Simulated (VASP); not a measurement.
# LaTe (Fm-3m) in VASP: further runs

Aim: see how the results for LaTe move with the level of theory and the settings. Levels: PBEsol+D3(BJ), PBEsol. Tasks: single point.

Everything below comes from runs of VASP 6.6.1. Logs are shortened: lines on timing, memory, paths and dates and some standing lists are left out, and cuts for length are marked.

## Step 1: The cell of the first run

It takes space group Fm-3m (No. 225, cubic). The conventional cell has a = 6.306 Å, b = 6.306 Å, c = 6.306 Å, α = 90.00°, β = 90.00°, γ = 90.00°. La (site symmetry m-3m) has 6 Te at 3.15 Å within 4.1 Å. Te (site symmetry m-3m) has 6 La at 3.15 Å within 4.1 Å.

## Step 2: Single point, PBEsol+D3(BJ)

INCAR

```
SYSTEM = LaTe
PREC     = Accurate       ! precision mode
ENCUT    = 520            ! plane-wave cutoff, eV
EDIFF    = 1E-6           ! SCF threshold, eV
ISMEAR   = 0              ! smearing method
SIGMA    = 0.1            ! smearing width, eV
LREAL    = .False.        ! projectors in reciprocal space
LASPH    = .True.         ! aspherical terms in the spheres
NELM     = 100            ! most SCF steps
ALGO     = Normal         ! electronic algorithm
ISIF     = 2              ! what is computed and relaxed
LWAVE    = .False.        ! write WAVECAR
LCHARG   = .True.         ! write CHGCAR
GGA      = PS             ! functional
IVDW     = 12             ! dispersion correction
LELF     = .True.         ! ELF
LVHAR    = .True.       
NBANDS   = 16             ! bands
```

KPOINTS

```
Automatic mesh
0
Gamma
  7 7 7
  0 0 0
```

POSCAR

```
LaTe
1.0
    0.0000000000      3.1531365977      3.1531365977
    3.1531365977      0.0000000000      3.1531365977
    3.1531365977      3.1531365977      0.0000000000
La Te
1 1
Direct
    0.0000000000      0.0000000000      0.0000000000
    0.5000000000      0.5000000000      0.5000000000
```

Potentials or basis: VASP PAW PBE potentials, release 64 (La, Te).

Command:

```bash
$ cat potpaw_PBE.64/La/POTCAR potpaw_PBE.64/Te/POTCAR > POTCAR
$ mpirun -np 1 vasp_std > vasp.out
```

OUTCAR:

```text
SYSTEM = LaTe
   PREC = Accurate
   ENCUT = 520
   EDIFF = 1E-6
   ISMEAR = 0
   LREAL = .False.
   LASPH = .True.
   NELM = 100
   ISIF = 2
   GGA = PS
   IVDW = 12
 IVDW          = 12

 ion  position               nearest neighbor table
   1  0.000  0.000  0.000-   2 3.15   2 3.15   2 3.15   2 3.15   2 3.15   2 3.15
   2  0.500  0.500  0.500-   1 3.15   1 3.15   1 3.15   1 3.15   1 3.15   1 3.15

  LATTYP: Found a face centered cubic cell.
 ALAT       =     6.3062731954

  Lattice vectors:

 A1 = (   0.0000000000,   3.1531365977,   3.1531365977)
 A2 = (   3.1531365977,   0.0000000000,   3.1531365977)
 A3 = (   3.1531365977,   3.1531365977,   0.0000000000)

Analysis of symmetry for initial positions (statically):
=====================================================================
 Subroutine PRICEL returns:
 Original cell was already a primitive cell.

 Routine SETGRP: Setting up the symmetry group for a
 face centered cubic supercell.

 Subroutine GETGRP returns: Found 48 space group operations
 (whereof 48 operations were pure point group operations)
 out of a pool of 48 trial point group operations.

The static configuration has the point symmetry O_h .

Analysis of symmetry for dynamics (positions and initial velocities):
=====================================================================
 Subroutine PRICEL returns:
 Original cell was already a primitive cell.

 Routine SETGRP: Setting up the symmetry group for a
 face centered cubic supercell.

 Subroutine GETGRP returns: Found 48 space group operations
 (whereof 48 operations were pure point group operations)
 out of a pool of 48 trial point group operations.

The dynamic configuration has the point symmetry O_h .

 Subroutine INISYM returns: Found 48 space group operations
 (whereof 48 operations are pure point group operations),
 and found     1 'primitive' translations

----------------------------------------------------------------------------------------

                                     Primitive cell

  volume of cell :      62.6987

  direct lattice vectors                    reciprocal lattice vectors
     0.000000000  3.153136598  3.153136598    -0.158572261  0.158572261  0.158572261
     3.153136598  0.000000000  3.153136598     0.158572261 -0.158572261  0.158572261
     3.153136598  3.153136598  0.000000000     0.158572261  0.158572261 -0.158572261

  length of vectors
     4.459208540  4.459208540  4.459208540     0.274655213  0.274655213  0.274655213

  position of ions in fractional coordinates (direct lattice)
     0.000000000  0.000000000  0.000000000
     0.500000000  0.500000000  0.500000000

  ion indices of the primitive-cell ions
   primitive index   ion index
                 1           1
                 2           2

----------------------------------------------------------------------------------------

 KPOINTS: Automatic mesh

Automatic generation of k-mesh.
 Grid dimensions read from file:
 generate k-points for:    7    7    7

 Generating k-lattice:

  Cartesian coordinates                     Fractional coordinates (reciprocal lattice)
    -0.022653180  0.022653180  0.022653180     0.142857143  0.000000000  0.000000000
     0.022653180 -0.022653180  0.022653180     0.000000000  0.142857143  0.000000000
     0.022653180  0.022653180 -0.022653180     0.000000000  0.000000000  0.142857143

  Length of vectors
     0.039236459  0.039236459  0.039236459

  Shift w.r.t. Gamma in fractional coordinates (k-lattice)
     0.000000000  0.000000000  0.000000000

 Subroutine IBZKPT returns following result:
 ===========================================

 Found     20 irreducible k-points:

 Following reciprocal coordinates:
            Coordinates               Weight
  0.000000  0.000000  0.000000      1.000000
  0.142857  0.000000  0.000000      8.000000
  0.285714  0.000000  0.000000      8.000000
  0.428571  0.000000  0.000000      8.000000
  0.142857  0.142857  0.000000      6.000000
  0.285714  0.142857  0.000000     24.000000
[... 12 lines left out ...]
 -0.428571  0.428571  0.142857     24.000000
 -0.285714  0.428571  0.142857     24.000000
   k-points           NKPTS =     20   k-points in BZ     NKDIM =     20   number of bands    NBANDS=     16
   number of dos      NEDOS =    301   number of ions     NIONS =      2
   total plane-waves  NPLWV =  46656
   dimension x,y,z NGX =    36 NGY =   36 NGZ =   36
   dimension x,y,z NGXF=    72 NGYF=   72 NGZF=   72
   ions per type =               1   1
   NGX,Y,Z   is equivalent  to a cutoff of  13.42, 13.42, 13.42 a.u.
   NGXF,Y,Z  is equivalent  to a cutoff of  26.84, 26.84, 26.84 a.u.
 SYSTEM =  LaTe
   PREC   = accura    normal or accurate (medium, high low for compatibility)
   ISTART =      0    job   : 0-new  1-cont  2-samecut
   ICHARG =      2    charge: 1-file 2-atom 10-const
   ISPIN  =      1    spin polarized calculation?
   LNONCOLLINEAR =      F non collinear calculations
   LSORBIT =      F    spin-orbit coupling
   LASPH  =      T    aspherical Exc in radial PAW
   ENCUT  =  520.0 eV  38.22 Ry    6.18 a.u.   8.29  8.29  8.29*2*pi/ulx,y,z
   NELM   =    100;   NELMIN=  2; NELMDL= -5     # of ELM steps
   EDIFF  = 0.1E-05   stopping-criterion for ELM
   LREAL  =      F    real-space projection
   EDIFFG = 0.1E-04   stopping-criterion for IOM
   NSW    =      0    number of steps for IOM
   IBRION =     -1    ionic relax: 0-MD 1-quasi-New 2-CG
   NFREE  =      0    steps in history (QN), initial steepest desc. (CG)
   ISIF   =      2    stress and relaxation
   ISYM   =      2    0-nonsym 1-usesym 2-fastsym
   POTIM  = 0.5000    time-step for ionic-motion
   TEBEG  =    0.0;   TEEND  =   0.0 temperature during run
   PSTRESS=    0.0 pullay stress
   NELECT =      17.0000    total number of electrons
   NUPDOWN=      -1.0000    fix difference up-down
   EMIN   =  10.00;   EMAX   =-10.00  energy-range for DOS
   EFERMI =   0.00;   METHOD = LEGACY
   ISMEAR =     0;   SIGMA  =   0.10  broadening in eV -4-tet -1-fermi 0-gaus
   EFERMI_NEDOS =   21; number of points for ismear=-14 and -15
   IALGO  =     38    algorithm
   IMIX   =      4    mixing-type and parameters
     AMIX     =   0.40;   BMIX     =  1.00
     AMIX_MAG =   1.60;   BMIX_MAG =  1.00
  volume/ion in A,a.u.               =      31.35       211.56
  Fermi-wavevector in a.u.,A,eV,Ry     =   1.059591  2.002337 15.275718  1.122734
  Thomas-Fermi vector in A             =   2.194942
   LORBIT       =      0    0 simple, 1 ext, 2 COOP (PROOUT), +10 PAW based schemes
   GGA     = PS    functional components
   LHFCALC =     F    Hartree Fock is set to
   AEXX    =    0.0000 exact exchange contribution
   IVDW    =    12    specifies the selected vdW correction
   LEPSILON=     F    determine dielectric tensor
   LRPA    =     F    only Hartree local field effects (RPA)
 non-spin polarized calculation
 Gauss-broadening in eV      SIGMA  =   0.10
  energy-cutoff  :      520.00
  volume of cell :       62.70
 maximum number of plane-waves:      1716
 NGX is ok and might be reduce to    36
   NGX = 17   NGY = 17   NGZ = 17

 number of electron      17.0000000 magnetization

 Free energy of the ion-electron system (eV)
  ---------------------------------------------------
  ext. energy  EPLUGINS =         0.00000000
  ---------------------------------------------------
  free energy    TOTEN  =       -12.04836062 eV

  energy without entropy =      -12.04109435  energy(sigma->0) =      -12.04472749

 E-fermi :   8.8969     XC(G=0):  -9.9458

 val. band max:        8.8341451774   @ k =   0.1429   0.0000   0.0000
 cond. band min:       8.9202651307   @ k =   0.4286   0.1429   0.0000
 fundamental gap:      0.0861199533
 Fermi energy:         8.8969437599

 k-point     1 :       0.0000    0.0000    0.0000
  band No.  band energies     occupation
      1     -24.4027      2.00000
      2      -8.0830      2.00000
      3      -8.0830      2.00000
      4      -8.0830      2.00000
      5      -3.6146      2.00000
      6       6.5804      2.00000
[... 8 lines left out ...]
     15      10.6541      0.00000
     16      10.6541      0.00000

 k-point     2 :       0.1429    0.0000    0.0000
  band No.  band energies     occupation
      1     -24.3968      2.00000
      2      -8.2201      2.00000
      3      -8.0860      2.00000
      4      -8.0860      2.00000
      5      -3.3648      2.00000
      6       5.7113      2.00000
[... 8 lines left out ...]
     15      10.6572      0.00000
     16      10.6800      0.00000

 k-point     3 :       0.2857    0.0000    0.0000
  band No.  band energies     occupation
      1     -24.3834      2.00000
      2      -8.4932      2.00000
      3      -8.0927      2.00000
      4      -8.0927      2.00000
      5      -2.8075      2.00000
      6       4.3880      2.00000
[... 8 lines left out ...]
     15      10.6641      0.00000
     16      10.7827      0.00000

 k-point     4 :       0.4286    0.0000    0.0000
  band No.  band energies     occupation
      1     -24.3726      2.00000
      2      -8.6866      2.00000
      3      -8.0979      2.00000
      4      -8.0979      2.00000
      5      -2.3422      2.00000
      6       3.5341      2.00000
[... 8 lines left out ...]
     15      10.6697      0.00000
     16      11.0716      0.00000

 k-point     5 :       0.1429    0.1429    0.0000
  band No.  band energies     occupation
      1     -24.3948      2.00000
      2      -8.2081      2.00000
      3      -8.1111      2.00000
      4      -8.1111      2.00000
      5      -3.3235      2.00000
      6       5.1843      2.00000
[... 8 lines left out ...]
     15      10.6556      0.00000
     16      10.6912      0.00000

 k-point     6 :       0.2857    0.1429    0.0000
  band No.  band energies     occupation
      1     -24.3838      2.00000
      2      -8.3994      2.00000
      3      -8.1317      2.00000
      4      -8.1180      2.00000
      5      -2.9758      2.00000
      6       4.4586      2.00000
[... 8 lines left out ...]
     15      10.6496      0.00000
     16      10.7566      0.00000
[... 191 lines left out ...]
 k-point    17 :       0.4286    0.2857    0.1429
  band No.  band energies     occupation
      1     -24.3737      2.00000
      2      -8.4800      2.00000
      3      -8.2118      2.00000
      4      -8.1262      2.00000
      5      -2.8041      2.00000
      6       4.2150      2.00000
[... 8 lines left out ...]
     15      10.6240      0.00000
     16      10.8659      0.00000

 k-point    18 :      -0.4286    0.2857    0.1429
  band No.  band energies     occupation
      1     -24.3655      2.00000
      2      -8.5424      2.00000
      3      -8.2508      2.00000
      4      -8.1570      2.00000
      5      -2.6742      2.00000
      6       4.1669      2.00000
[... 8 lines left out ...]
     15      10.6105      0.00000
     16      10.9995      0.00000

 k-point    19 :      -0.4286    0.4286    0.1429
  band No.  band energies     occupation
      1     -24.3618      2.00000
      2      -8.4453      2.00000
      3      -8.2679      2.00000
      4      -8.2421      2.00000
      5      -2.9829      2.00000
      6       4.8951      2.00000
[... 8 lines left out ...]
     15      10.6112      0.00000
     16      10.9648      0.00000

 k-point    20 :      -0.2857    0.4286    0.1429
  band No.  band energies     occupation
      1     -24.3609      2.00000
      2      -8.4070      2.00000
      3      -8.3623      2.00000
      4      -8.2230      2.00000
      5      -2.8481      2.00000
      6       4.6216      2.00000
[... 8 lines left out ...]
     15      10.6145      0.00000
     16      11.0032      0.00000

------------------------ aborting loop because EDIFF is reached ----------------------------------------

 Edisp (eV)   -1.04063

 E8    (eV) :    -0.7643

  FORCE on cell =-STRESS in cart. coord.  units (eV):
  Direction    XX          YY          ZZ          XY          YZ          ZX
  --------------------------------------------------------------------------------------
  -------------------------------------------------------------------------------------
  Total      -0.02178    -0.02178    -0.02178    -0.00000     0.00000    -0.00000
  in kB      -0.55662    -0.55662    -0.55662    -0.00000     0.00000    -0.00000
  external pressure =       -0.56 kB  Pullay stress =        0.00 kB

 VOLUME and BASIS-vectors are now :
 -----------------------------------------------------------------------------
  energy-cutoff  :      520.00
  volume of cell :       62.70
      direct lattice vectors                 reciprocal lattice vectors
     0.000000000  3.153136598  3.153136598    -0.158572261  0.158572261  0.158572261
     3.153136598  0.000000000  3.153136598     0.158572261 -0.158572261  0.158572261
     3.153136598  3.153136598  0.000000000     0.158572261  0.158572261 -0.158572261

 POSITION                                       TOTAL-FORCE (eV/Angst)
 -----------------------------------------------------------------------------------
      0.00000      0.00000      0.00000         0.000000      0.000000      0.000000
      3.15314      3.15314      3.15314         0.000000     -0.000000     -0.000000
 -----------------------------------------------------------------------------------
    total drift:                                0.000000      0.000000      0.000000

  FREE ENERGIE OF THE ION-ELECTRON SYSTEM (eV)
  ---------------------------------------------------
  free  energy   TOTEN  =       -13.0889925756 eV

  energy  without entropy=      -13.0817263073  energy(sigma->0) =      -13.08535944
```

It took 59 s on 1 thread of Intel Xeon 8259CL, shared host; peak memory 0.23 GiB.

Results:

```yaml
Free_energy: -13.0890 eV
Pressure: -0.1 GPa
Band_gap_on_the_k_mesh: zero (an odd number of electrons rules out a gap without spin polarisation)
Dispersion_energy_per_atom: -0.520 eV
```

Caveat: the PAW data sets were made with another functional, which shifts forces and pressure a little; spin-orbit coupling is left out, which moves the levels of the heavy elements.

## Step 3: Single point, PBEsol

This run uses another cell than the first one, of 32.66 Å³/atom.

INCAR

```
PREC = Accurate
ENCUT = 520
EDIFF = 1E-6
ISMEAR = 0
SIGMA = 0.1
LREAL = F
LASPH = T
NELM = 80
ALGO = Normal
ISIF = 2
LWAVE = F
LCHARG = F
GGA = PS
NBANDS = 16
```

KPOINTS

```
regular mesh
0
Gamma
  7 7 7
```

POSCAR

```
LaTe
1.0
    0.0000000000      3.1963490395      3.1963490395
    3.1963490395      0.0000000000      3.1963490395
    3.1963490395      3.1963490395      0.0000000000
La Te
1 1
Direct
    0.0000000000      0.0000000000      0.0000000000
    0.5000000000      0.5000000000      0.5000000000
```

Potentials or basis: VASP PAW PBE potentials, release 64 (La, Te).

Command:

```bash
$ cat potpaw_PBE.64/La/POTCAR potpaw_PBE.64/Te/POTCAR > POTCAR
$ mpirun -np 1 vasp_std > vasp.out
```

It took 61 s on 1 thread of Intel Xeon 8259CL, shared host; peak memory 0.22 GiB.

The run converged. Its results:

```
Free energy            : -12.0692 eV
Pressure               : -0.1 GPa
Band gap on the k mesh : zero (an odd number of electrons rules out a gap without spin polarisation)
```

Levels at points of the mesh, in eV from the Fermi level:
| k point | band 5 | band 6 | band 7 | band 8 | band 9 | band 10 | band 11 | band 12 | band 13 | band 14 |
| --- | --- | --- | --- | --- | --- | --- | --- | --- | --- | --- |
| (0.00, 0.00, 0.00) | -12.43 | -2.34 | -2.34 | -2.34 | -0.11 | -0.11 | -0.11 | 0.58 | 0.58 | 1.10 |

Caveat: the PAW data sets were made with another functional, which shifts forces and pressure a little; spin-orbit coupling is left out, which moves the levels of the heavy elements.
